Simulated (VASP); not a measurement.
# NiI2: what each functional gives, and what it costs, part 6 of 6

Aim: the band gap of NiI2 at many levels of theory on one cell, with the cost of each. LASPH is on for some levels and off for others; the table marks which. The start is a cell from a database of measured crystal structures.

VASP 6.6.1, plane waves and PAW; the level of theory is named at each step.

So far. Step 5 (Bands with TB-mBJ, k 4×4×4): The gap is 1.43 eV, between states of opposite spin. LDA gave none; the cost is about the same. Step 6 (Bands with AM05, k 4×4×4): There is no gap at this level.

The database entry behind the starting cell differs from later determinations by our own check (c about 0.7 % short), so it need not match the best structure at ambient conditions.

## 13. Bands with PBEsol + SOC

This step: PBEsol, spin-orbit coupling, spin-polarised from a ferromagnetic start; plane waves and PAW (Ni, I) (VASP 6.6.1).

Spin-orbit coupling needs spinors and the noncollinear program, where each band holds one electron.

The input, INCAR:

```
SYSTEM = NiI2
PREC = Accurate
ENCUT = 400
EDIFF = 1E-06
NELM = 100
ISMEAR = 0
SIGMA = 0.02
LREAL = .FALSE.
ALGO = Normal
GGA = PS
LNONCOLLINEAR = .TRUE.
MAGMOM = 0.707 0.707 0 0 0 0 0 0 0
NBANDS = 36
GGA_COMPAT = .FALSE.
LASPH = .TRUE.
LSORBIT = .TRUE.
LORBMOM = .TRUE.
ISYM = -1
LMAXMIX = 4
LORBIT = 11
LWAVE = .FALSE.
LCHARG = .FALSE.
KPAR = 4
```

The input, POSCAR:

```
NiI2
1.0
    1.9515000000      1.1266990503      6.5566666667
   -1.9515000000      1.1266990503      6.5566666667
    0.0000000000     -2.2533981006      6.5566666667
Ni I
1 2
Direct
    0.0000000000      0.0000000000      0.0000000000
    0.2500000000      0.2500000000      0.2500000000
    0.7500000000      0.7500000000      0.7500000000
```

The input, KPOINTS:

```
Automatic mesh
0
Gamma
7 7 7
0 0 0
```

The input, KPOINTS_OPT:

```
Line mode
16
Line-mode
Reciprocal
  0.00000000   0.00000000   0.00000000 GAMMA
  0.50000000   0.00000000   0.00000000 L

  0.50000000   0.00000000   0.00000000 L
  0.50000000   0.18635271  -0.18635271 B1

  0.81364729   0.50000000   0.18635271 B
  0.50000000   0.50000000   0.50000000 Z

  0.50000000   0.50000000   0.50000000 Z
  0.00000000   0.00000000   0.00000000 GAMMA

  0.00000000   0.00000000   0.00000000 GAMMA
  0.34317635   0.00000000  -0.34317635 X

  0.65682365   0.34317635   0.00000000 Q
  0.50000000   0.50000000   0.00000000 F

  0.50000000   0.50000000   0.00000000 F
  0.65682365   0.65682365   0.18635271 P1

  0.65682365   0.65682365   0.18635271 P1
  0.50000000   0.50000000   0.50000000 Z

  0.50000000   0.00000000   0.00000000 L
  0.81364729   0.34317635   0.34317635 P
```

PAW data sets: Ni and I (PBE family, release 64).

Command:

```
$ mpirun -np 4 vasp_ncl
```

The log of the run:

```text
[... set-up lines as in an earlier step ...]
 entering main loop
       N       E                     dE             d eps       ncg     rms          rms(c)
DAV:   1     0.149449692243E+03    0.14945E+03   -0.79353E+03 24696   0.984E+02
DAV:   2     0.518277795579E+01   -0.14427E+03   -0.13548E+03 25952   0.242E+02
DAV:   3    -0.101436306251E+02   -0.15326E+02   -0.14665E+02 30008   0.891E+01
DAV:   4    -0.107149561782E+02   -0.57133E+00   -0.56896E+00 31616   0.183E+01
[...]
DAV:  29    -0.100642896362E+02   -0.13029E-06   -0.25949E-05 25392   0.438E-02    0.902E-03
DAV:  30    -0.100642886350E+02    0.10012E-05   -0.91865E-06 25180   0.256E-02    0.753E-03
DAV:  31    -0.100642885828E+02    0.52229E-07   -0.29267E-06 23076   0.149E-02
   1 F= -.10064289E+02 E0= -.10064150E+02  d E =-.276710E-03  mag=     1.3454     1.3315    -0.0147
 Start KPOINTS_OPT (optional k-point list driver)
k-point batch [1-144\144]
       N       E                     dE             ncg
DAV:   1     0.270794479554E+05   -0.40444E+05    10368
DAV:   2     0.673784508314E+04   -0.20342E+05    11196
DAV:   3     0.461158075746E+04   -0.21263E+04    12484
DAV:   4     0.453908599531E+04   -0.72495E+02    12868
DAV:   5     0.453716723566E+04   -0.19188E+01    13756
DAV:   6     0.453711596195E+04   -0.51274E-01    13344
DAV:   7     0.453711316858E+04   -0.27934E-02    14748
DAV:   8     0.453711315392E+04   -0.14655E-04     9636
DAV:   9     0.453711315303E+04   -0.89252E-06     7892
```

Elapsed: 45 min, on 4 MPI ranks of AMD EPYC 7R43, shared host; peak memory 7.7 GiB.

Parts of OUTCAR (step 13):

```text
  Total       -1.4930488     -1.4999408     -2.8122265     -0.0004767     -0.0029087      0.0110004
  in kB      -27.6550044    -27.7826621    -52.0894822     -0.0088302     -0.0538763      0.2037546
  external PRESSURE =     -35.8423829 kB  Pullay stress =       0.0000000 kB

 POSITION                                       TOTAL-FORCE (eV/Angst)
 -----------------------------------------------------------------------------------
      0.00000      0.00000      0.00000        -0.000000      0.000006      0.000005
      0.00000      0.00000      4.91750        -0.003543     -0.000242      1.016472
      0.00000      0.00000     14.75250         0.003543      0.000235     -1.016477
 -----------------------------------------------------------------------------------
    total drift:                               -0.000001     -0.000015     -0.000015

  FREE ENERGIE OF THE ION-ELECTRON SYSTEM (eV)
  ---------------------------------------------------
  free  energy   TOTEN  =       -10.0642885828 eV

  energy  without entropy=      -10.0640118727  energy(sigma->0) =      -10.06415023

 magnetization (x)
# of ion       s       p       d       tot
------------------------------------------
    1       -0.000  -0.000   0.860   0.859
    2        0.008   0.153   0.001   0.163
    3        0.008   0.153   0.001   0.163
--------------------------------------------------
tot          0.016   0.306   0.862   1.185

 magnetization (y)
# of ion       s       p       d       tot
------------------------------------------
    1       -0.000  -0.001   0.850   0.849
    2        0.008   0.152   0.001   0.161
    3        0.008   0.152   0.001   0.161
--------------------------------------------------
tot          0.016   0.303   0.853   1.172

 magnetization (z)
# of ion       s       p       d       tot
------------------------------------------
    1       -0.000  -0.000  -0.010  -0.010
    2       -0.000  -0.002  -0.000  -0.002
    3       -0.000  -0.002  -0.000  -0.002
--------------------------------------------------
tot         -0.000  -0.004  -0.010  -0.014

[... 1 part as in an earlier step ...]

[... 2 further parts left out ...]
[key lines of the parts left out:]
E-fermi :   4.9101
```

LASPH is switched on together with spin-orbit coupling, so the change from the scalar run holds both. At this level the cell is under a tension of 3.6 GPa, so at these settings it is away from equilibrium.

Electronic bands along the path, in eV, zero at the Fermi level; # counts the bands kept:

| point | #17 | #18 | #19 | #20 | #21 | #22 | #23 | #24 |
| --- | --- | --- | --- | --- | --- | --- | --- | --- |
| Γ | -0.18 | -0.17 | -0.17 | -0.16 | 0.84 | 0.84 | 3.27 | 3.45 |
| 0.47 of the way | -0.85 | -0.63 | -0.56 | -0.32 | 0.37 | 0.59 | 3.98 | 4.21 |
| L | -1.11 | -1.00 | -0.95 | -0.56 | 0.27 | 0.49 | 3.16 | 3.43 |
| 0.53 of the way | -1.12 | -0.95 | -0.92 | -0.88 | 0.11 | 0.35 | 3.76 | 4.04 |
| B1 | -1.06 | -0.92 | -0.90 | -0.87 | 0.22 | 0.35 | 3.27 | 3.51 |
| jump to B | -1.04 | -0.92 | -0.90 | -0.88 | 0.22 | 0.35 | 3.27 | 3.51 |
| 0.53 of the way | -0.89 | -0.85 | -0.65 | -0.47 | 0.24 | 0.53 | 3.97 | 4.21 |
| Z | -0.42 | -0.41 | -0.01 | 0.00 | 0.99 | 0.99 | 4.62 | 4.72 |
| 0.47 of the way | -0.33 | -0.32 | -0.06 | -0.06 | 0.93 | 0.93 | 4.14 | 4.34 |
| Γ | -0.18 | -0.17 | -0.17 | -0.16 | 0.84 | 0.84 | 3.27 | 3.45 |
| 0.53 of the way | -1.17 | -0.92 | -0.68 | -0.13 | 0.04 | 0.85 | 4.18 | 4.45 |
| X | -1.07 | -0.93 | -0.89 | -0.88 | 0.20 | 0.34 | 3.28 | 3.52 |
| jump to Q | -1.06 | -0.93 | -0.90 | -0.88 | 0.20 | 0.34 | 3.28 | 3.52 |
| 0.47 of the way | -0.97 | -0.94 | -0.84 | -0.44 | 0.35 | 0.66 | 2.61 | 2.85 |
| F | -0.99 | -0.96 | -0.39 | -0.05 | 0.73 | 0.96 | 1.98 | 2.22 |
| 0.47 of the way | -0.99 | -0.96 | -0.44 | -0.10 | 0.70 | 0.91 | 2.04 | 2.27 |
| P1 | -0.99 | -0.95 | -0.60 | -0.23 | 0.58 | 0.77 | 2.22 | 2.46 |
| 0.47 of the way | -1.06 | -0.77 | -0.71 | -0.14 | 0.14 | 0.79 | 3.55 | 3.78 |
| Z | -0.42 | -0.41 | -0.01 | 0.00 | 0.99 | 0.99 | 4.62 | 4.72 |
| jump to L | -1.11 | -1.00 | -0.95 | -0.56 | 0.27 | 0.49 | 3.16 | 3.43 |
| 0.47 of the way | -1.02 | -0.97 | -0.95 | -0.45 | 0.34 | 0.57 | 2.83 | 3.09 |
| P | -1.00 | -0.95 | -0.65 | -0.17 | 0.54 | 0.80 | 2.22 | 2.46 |

Of the projections kept (Ni, I), the largest for each band there; the rest of the weight can lie on other orbitals:

| point | #17 | #18 | #19 | #20 | #21 | #22 | #23 | #24 |
| --- | --- | --- | --- | --- | --- | --- | --- | --- |
| Γ | I 0.96 | I 0.58 | I 0.58 | I 0.96 | Ni 0.55 | Ni 0.55 | I 0.53 | I 0.54 |
| L | Ni 0.74 | Ni 0.97 | Ni 0.99 | I 0.54 | Ni 0.85 | Ni 0.71 | Ni 0.60 | Ni 0.60 |
| B1 | Ni 0.58 | Ni 0.94 | Ni 0.83 | Ni 0.69 | Ni 0.82 | Ni 0.79 | Ni 0.58 | Ni 0.57 |
| B | Ni 0.60 | Ni 0.91 | Ni 0.93 | Ni 0.61 | Ni 0.82 | Ni 0.79 | Ni 0.58 | Ni 0.57 |
| Z | I 0.96 | I 0.96 | I 0.60 | I 0.60 | Ni 0.52 | Ni 0.52 | I 0.63 | I 0.56 |
| Γ | I 0.96 | I 0.58 | I 0.58 | I 0.96 | Ni 0.55 | Ni 0.55 | I 0.53 | I 0.54 |

There is no gap at this level.

## 14. Starting orbitals for the hybrid with PBEsol + SOC

Again a semilocal start for the hybrid that follows.

Edit INCAR of step 13 so:

```diff
@@ -3,3 +3,3 @@
 ENCUT = 400
-EDIFF = 1E-06
+EDIFF = 1E-05
 NELM = 100
@@ -20,3 +20,3 @@
 LORBIT = 11
-LWAVE = .FALSE.
+LWAVE = .TRUE.
 LCHARG = .FALSE.
```

POSCAR is that of step 13.

The input, KPOINTS:

```
Automatic mesh
0
Gamma
4 4 4
0 0 0
```

Command:

```
$ mpirun -np 4 vasp_ncl
```

The log of the run:

```text
[... set-up lines as in an earlier step ...]
 entering main loop
       N       E                     dE             d eps       ncg     rms          rms(c)
DAV:   1     0.149839318735E+03    0.14984E+03   -0.79222E+03  4608   0.985E+02
DAV:   2     0.535409590022E+01   -0.14449E+03   -0.13582E+03  4828   0.243E+02
DAV:   3    -0.101386291170E+02   -0.15493E+02   -0.14894E+02  5640   0.900E+01
DAV:   4    -0.107022876925E+02   -0.56366E+00   -0.56199E+00  5964   0.182E+01
[...]
DAV:  17    -0.100465791538E+02    0.21055E-05   -0.62340E-04  5104   0.201E-01    0.485E-02
DAV:  18    -0.100465760625E+02    0.30912E-05   -0.54327E-04  4792   0.193E-01    0.472E-02
DAV:  19    -0.100465708653E+02    0.51972E-05   -0.31780E-05  5040   0.521E-02
   1 F= -.10046571E+02 E0= -.10046288E+02  d E =-.566162E-03  mag=     1.2415     1.2313    -0.0535
 writing wavefunctions
```

It took 6.5 min on 4 MPI ranks; peak memory 3.5 GiB.

OUTCAR, selected parts (step 14):

```text
  Total       -1.5762560     -1.5927694     -2.9967115      0.0249900      0.0038824     -0.0121157
  in kB      -29.1962116    -29.5020800    -55.5066067      0.4628768      0.0719126     -0.2244135
  external PRESSURE =     -38.0682994 kB  Pullay stress =       0.0000000 kB

 POSITION                                       TOTAL-FORCE (eV/Angst)
 -----------------------------------------------------------------------------------
      0.00000      0.00000      0.00000        -0.000000     -0.000002     -0.000000
      0.00000      0.00000      4.91750        -0.001596     -0.001112      1.005046
      0.00000      0.00000     14.75250         0.001596      0.001114     -1.005046
 -----------------------------------------------------------------------------------
    total drift:                                0.000004      0.000005      0.000008

  FREE ENERGIE OF THE ION-ELECTRON SYSTEM (eV)
  ---------------------------------------------------
  free  energy   TOTEN  =       -10.0465708653 eV

  energy  without entropy=      -10.0460047033  energy(sigma->0) =      -10.04628778

 magnetization (x)
# of ion       s       p       d       tot
------------------------------------------
    1       -0.001  -0.001   0.815   0.814
    2        0.007   0.138   0.001   0.146
    3        0.007   0.138   0.001   0.146
--------------------------------------------------
tot          0.014   0.274   0.817   1.105

 magnetization (y)
# of ion       s       p       d       tot
------------------------------------------
    1       -0.001  -0.001   0.809   0.808
    2        0.007   0.137   0.001   0.145
    3        0.007   0.137   0.001   0.145
--------------------------------------------------
tot          0.014   0.272   0.811   1.098

 magnetization (z)
# of ion       s       p       d       tot
------------------------------------------
    1       -0.000  -0.000  -0.041  -0.041
    2       -0.000  -0.007  -0.000  -0.007
    3       -0.000  -0.007  -0.000  -0.007
--------------------------------------------------
tot         -0.001  -0.014  -0.041  -0.056

[... 1 part as in an earlier step ...]

[... 2 further parts left out ...]
[key lines of the parts left out:]
E-fermi :   4.8844
```

At this level the cell is under a tension of 3.8 GPa, so at these settings it is away from equilibrium.

Spin moment in the PAW sphere by atom:

| atom | x (μB) | y (μB) | z (μB) | size |
| --- | --- | --- | --- | --- |
| Ni1 | 0.81 | 0.81 | -0.04 | 1.15 |
| I2 | 0.15 | 0.14 | -0.01 | 0.21 |
| I3 | 0.15 | 0.14 | -0.01 | 0.21 |

## 15. Bands with HSE06 + SOC

This step: HSE06, spin-orbit coupling, spin-polarised from a ferromagnetic start; plane waves and PAW (Ni, I) (VASP 6.6.1).

The input, INCAR:

```
SYSTEM = NiI2
PREC = Accurate
ENCUT = 400
EDIFF = 1E-06
NELM = 100
ISMEAR = 0
SIGMA = 0.02
LREAL = .FALSE.
ALGO = Normal
LHFCALC = .TRUE.
AEXX = 0.25
GGA = PE
HFSCREEN = 0.2
LASPH = .TRUE.
LNONCOLLINEAR = .TRUE.
MAGMOM = 0.707 0.707 0 0 0 0 0 0 0
NBANDS = 36
GGA_COMPAT = .FALSE.
LSORBIT = .TRUE.
LORBMOM = .TRUE.
ISYM = -1
LMAXMIX = 4
PRECFOCK = Fast
LORBIT = 11
LWAVE = .FALSE.
LCHARG = .FALSE.
KPAR = 4
```

POSCAR is that of step 14.

KPOINTS is that of step 14.

Edit KPOINTS_OPT of step 13 so:

```diff
@@ -1,3 +1,3 @@
 Line mode
-16
+6
 Line-mode
```

The WAVECAR or CHGCAR of an earlier step is read.

Command:

```
$ mpirun -np 4 vasp_ncl
```

The log of the run:

```text
[... set-up lines as in an earlier step ...]
 entering main loop
       N       E                     dE             d eps       ncg     rms          rms(c)
DAV:   1    -0.121855610430E+02   -0.12186E+02   -0.12009E+00  6704   0.355E+01    0.507E+00
DAV:   2    -0.124344648475E+02   -0.24890E+00   -0.85442E-01  6180   0.191E+01    0.459E+00
DAV:   3    -0.124471480135E+02   -0.12683E-01   -0.27126E-01  6388   0.796E+00    0.340E+00
DAV:   4    -0.124482425463E+02   -0.10945E-02   -0.82850E-02  5060   0.307E+00    0.238E+00
DAV:   5    -0.124490942645E+02   -0.85172E-03   -0.11668E-02  4876   0.135E+00    0.149E+00
```

It took 57 min on 4 MPI ranks.

The run was cut off at its time limit.

More ranks or a longer limit would be the way on.

## 16. The ladder as a table

This step: ladder of functionals on one cell; plane waves and PAW (VASP 6.6.1).

No new run; the numbers come from the runs before.

A gap of 0 means none; cost is the wall time of each run, as given at its step, times its ranks, without the set-up around it; direct gaps are within one spin; LASPH differs between rows, which moves results and costs too. Results by level, by row:

| level | gap (eV) | least direct gap (eV) | pressure (GPa) | largest site moment (μB) | cost (core minutes) | LASPH |
| --- | --- | --- | --- | --- | --- | --- |
| LDA | 0 | - | -6.45 | 0.912 | 25.2 | off |
| PBEsol | 0 | - | -3.94 | 1.161 | 18.7 | off |
| r2SCAN | 0.713 | 1.615 | -0.24 | 1.411 | 66.8 | on |
| TB-mBJ | 1.431 | 2.106 | - | 1.548 | 22.1 | on |
| AM05 | 0 | - | -3.41 | 1.148 | 17.9 | off |
| PBEsol + SOC | 0 | - | -3.58 | - | 179 | on |

## 17. What came out

```yaml
gap_lda: none
gap_pbesol: none
gap_r2scan: 0.713 eV
gap_tb_mbj: 1.43 eV
gap_am05: none
gap_pbesol_soc: none
```

What this shows: For NiI2, without spin-orbit coupling, the functional decides between no gap (LDA) and 1.43 eV (TB-mBJ), while across these levels the cost spans a factor of 3.7. LDA, PBEsol, AM05 and PBEsol + SOC give no gap, while the others do. All levels use one geometry, and one mesh but for spin-orbit runs, kept coarse to afford the hybrids, so no gap here is fully converged. Costs come from a shared host. Not obtained: HSE06, because the run crashed. Not obtained: HSE03, because the run crashed. Not obtained: HSE06 + SOC, because the run hit its time limit. A metal found without U or exact exchange in such a compound may be an artefact of the functional and of the small cell. Only ferromagnetic starts were used, while the crystal orders antiferromagnetically, so what depends on the order belongs to another state. These are single-particle gaps of a static lattice, without excitons or temperature. The cell holds one magnetic atom, so all runs start ferromagnetic whatever order the crystal takes, and the gap depends on that order. LASPH is on for some levels and off for others, so differences between them are not the functional's alone. The spin-orbit shifts include the switch to LASPH.

[Lines on the potential files, build, host, timing and source positions are cut from VASP's logs without a mark.]

[Logs are printed without paths, hosts, clocks, repeated set-up lines and the standing remarks that a program may print on its own settings, such as how far it seeks lower states.]

[Hosts, paths, dates, database ids (printed as entryN), source tags and the programs' standing remarks are cut or masked in the printed files.]

[A measured line is paired with the nearest computed mode of its activity, which favours agreement.]

[In band tables of VASP the shares of atoms and orbitals are scaled to a sum of 1 inside the atoms' spheres.]
